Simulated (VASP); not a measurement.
# What goes wrong when SnAs is relaxed with a bad input, part 2 of 2

Some relaxations of SnAs get a fault in the input on purpose. Which of them show, and how? The starting structure is a measured crystal structure from the Crystallography Open Database.

VASP 6.6.1.

Results so far: reference 23.26 Å³ an atom; the cell held fixed (ISIF = 2) 22.92 Å³ an atom.

The database entry behind the starting cell differs from later determinations by our own check (an axis about 0.7 % short against later determinations), so it need not match the best structure at ambient conditions.

## 5. Relaxation with a smearing far too wide (continued)

Level of this step: PBEsol; plane waves and PAW (Sn_d, As) (VASP).

OUTCAR, selected parts (step 5):

```text
  Total       -0.0027712     -0.0027712     -0.0027712     -0.0000000      0.0000000     -0.0000000
  in kB       -0.0894457     -0.0894457     -0.0894457     -0.0000000      0.0000000     -0.0000000
  external PRESSURE =      -0.0894457 kB  Pullay stress =       0.0000000 kB

 POSITION                                       TOTAL-FORCE (eV/Angst)
 -----------------------------------------------------------------------------------
      0.00000      0.00000      0.00000        -0.000000      0.000000      0.000000
      2.91695      2.91695      2.91695         0.000000     -0.000000     -0.000000
 -----------------------------------------------------------------------------------
    total drift:                               -0.000000      0.000000      0.000000

  FREE ENERGIE OF THE ION-ELECTRON SYSTEM (eV)
  ---------------------------------------------------
  free  energy   TOTEN  =       -10.4117251631 eV

  energy  without entropy=       -8.5098412091  energy(sigma->0) =       -9.46078319

[... 2 parts as in an earlier step ...]

[... 2 further parts left out ...]
[key lines of the parts left out:]
E-fermi :   6.3096
```

With a smearing far too wide the cell ends at 24.819 Å³ an atom, +6.68 % from the reference.

## 6. Relaxation with too few electronic steps

A slip made on purpose: too few electronic steps. Against step 2 the input has NELM = 4 (also changed: NSW).

INCAR reads:

```
SYSTEM = SnAs
PREC = Accurate
ENCUT = 450
EDIFF = 1E-06
NELM = 4
ISMEAR = 0
SIGMA = 0.03
LREAL = .FALSE.
ALGO = Normal
GGA = PS
LORBIT = 11
LWAVE = .FALSE.
LCHARG = .FALSE.
KPAR = 2
IBRION = 2
NSW = 30
ISIF = 3
EDIFFG = -0.01
```

POSCAR reads:

```
SnAs
1.0
    0.0000000000      2.8405000000      2.8405000000
    2.8405000000      0.0000000000      2.8405000000
    2.8405000000      2.8405000000      0.0000000000
Sn As
1 1
Direct
    0.0000000000      0.0000000000      0.0000000000
    0.5000000000      0.5000000000      0.5000000000
```

KPOINTS reads:

```
Automatic mesh
0
Gamma
6 6 6
0 0 0
```

PAW data sets: Sn_d and As (PBE family, release 64).

Started as:

```bash
$ mpirun -np 2 vasp_std
```

Log:

```text
[... set-up lines as in an earlier step ...]
 entering main loop
       N       E                     dE             d eps       ncg     rms          rms(c)
[... 4 cycles as in an earlier step ...]
 -----------------------------------------------------------------------------
|                                                                             |
|           W    W    AA    RRRRR   N    N  II  N    N   GGGG   !!!           |
|           W    W   A  A   R    R  NN   N  II  NN   N  G    G  !!!           |
|           W    W  A    A  R    R  N N  N  II  N N  N  G       !!!           |
|           W WW W  AAAAAA  RRRRR   N  N N  II  N  N N  G  GGG   !            |
|           WW  WW  A    A  R   R   N   NN  II  N   NN  G    G                |
|           W    W  A    A  R    R  N    N  II  N    N   GGGG   !!!           |
|                                                                             |
|     The electronic self-consistency was not achieved in the given           |
|     number of steps (NELM). The forces and other quantities evaluated       |
[...]
|                                                                             |
 -----------------------------------------------------------------------------

   1 F= -.95993121E+01 E0= -.95989508E+01  d E =-.959931E+01
[...]
|     The electronic self-consistency was not achieved in the given           |
[... from here on, the cycles between the ionic steps are left out ...]
   2 F= -.74799268E+01 E0= -.74794416E+01  d E =0.211939E+01
[...]
|     The electronic self-consistency was not achieved in the given           |
   3 F= -.94124443E+01 E0= -.94120830E+01  d E =0.186868E+00
   4 F= -.93634237E+01 E0= -.93630624E+01  d E =0.235888E+00
   5 F= -.93841728E+01 E0= -.93838115E+01  d E =0.215139E+00
   6 F= -.94878723E+01 E0= -.94875103E+01  d E =-.103700E+00
   7 F= -.94992474E+01 E0= -.94988860E+01  d E =-.115075E+00
   8 F= -.94982856E+01 E0= -.94979243E+01  d E =-.114113E+00
   9 F= -.94985139E+01 E0= -.94981525E+01  d E =-.114341E+00
  10 F= -.94986638E+01 E0= -.94983024E+01  d E =-.114491E+00
  11 F= -.94987212E+01 E0= -.94983598E+01  d E =-.574282E-04
 trial-energy change:   -0.000057  1 .order   -0.000022   -0.000050    0.000005
 step:   0.7847(harm=  0.7223)  dis= 0.00000  next Energy=    -9.498721 (dE=-0.575E-04)
 reached required accuracy - stopping structural energy minimisation
```

Wall time 19 s (2 MPI ranks of Intel Xeon 6975P-C (Granite Rapids), shared host); peak memory 0.3 GiB.

Parts of OUTCAR (step 6):

```text
  Total        0.0031919      0.0031919      0.0031919      0.0000000      0.0000000     -0.0000000
  in kB        0.1098346      0.1098346      0.1098346      0.0000000      0.0000000     -0.0000000
  external PRESSURE =       0.1098346 kB  Pullay stress =       0.0000000 kB

 POSITION                                       TOTAL-FORCE (eV/Angst)
 -----------------------------------------------------------------------------------
      2.85536      2.85536     -0.00000        -0.000000      0.000000      0.000000
      2.85536      2.85536      2.85536         0.000000      0.000000     -0.000000
 -----------------------------------------------------------------------------------
    total drift:                                0.000000      0.000000      0.000000

  FREE ENERGIE OF THE ION-ELECTRON SYSTEM (eV)
  ---------------------------------------------------
  free  energy   TOTEN  =        -9.4987211971 eV

  energy  without entropy=       -9.4979984736  energy(sigma->0) =       -9.49835984

[... 2 parts as in an earlier step ...]

[... 2 further parts left out ...]
[key lines of the parts left out:]
E-fermi :   6.7569
```

Logs of long relaxations may skip ionic steps without a mark.

The search for the minimum reports success, but an electronic loop had used up its NELM cycles before it reached EDIFF, so the run counts as unconverged.

## 7. All runs side by side

```csv
run,ended,volume (Å³/atom),change (%),pressure left (GPa),core minutes
reference,converged,23.265,-,-0.02,0.247
the cell held fixed (ISIF = 2),converged,22.918,-1.49,1.12,0.14
a cutoff far too low,stopped by VASP,-,-,-,0.113
a smearing far too wide,converged,24.819,6.68,-0.01,0.307
too few electronic steps,not converged,-,-,-,0.627
```

Core minutes are wall time times ranks, summed over the relaxations behind a row (those for a bulk modulus apart), on shared hosts.

## 8. What came out

```yaml
volume_of_the_reference: 23.26 Å³/atom
volume_against_the_reference_the_cell_held_fixed: -1.49 %
volume_against_the_reference_a_smearing_far_too_wide: +6.68 %
run_with_a_cutoff_far_too_low: stopped by VASP
run_with_too_few_electronic_steps: not converged
```

**Reading.** VASP stopped by itself in the run with a cutoff far too low. The run with too few electronic steps didn't converge. Finished, but with signs in the output that stand out against the reference: the cell held fixed (ISIF = 2), with the volume kept at the input's, -1.5 % from the reference (signs: a stress of up to 1.1 GPa); a smearing far too wide, with the volume changed by +6.7 % (signs: a warning that the highest band is occupied, 5.1 GPa at the first ionic step (reference: 1.1 GPa) and a large entropy term in the energy). Further runs on this material are not shown.

[Lines on the potential files, build, host, timing and source positions are cut from VASP's logs without a mark.]

[Logs are printed without paths, hosts, clocks, repeated set-up lines and the standing remarks that a program may print on its own settings, such as how far it seeks lower states.]

[Hosts, paths, dates, database ids (printed as entryN), source tags and the programs' standing remarks are cut or masked in the printed files.]
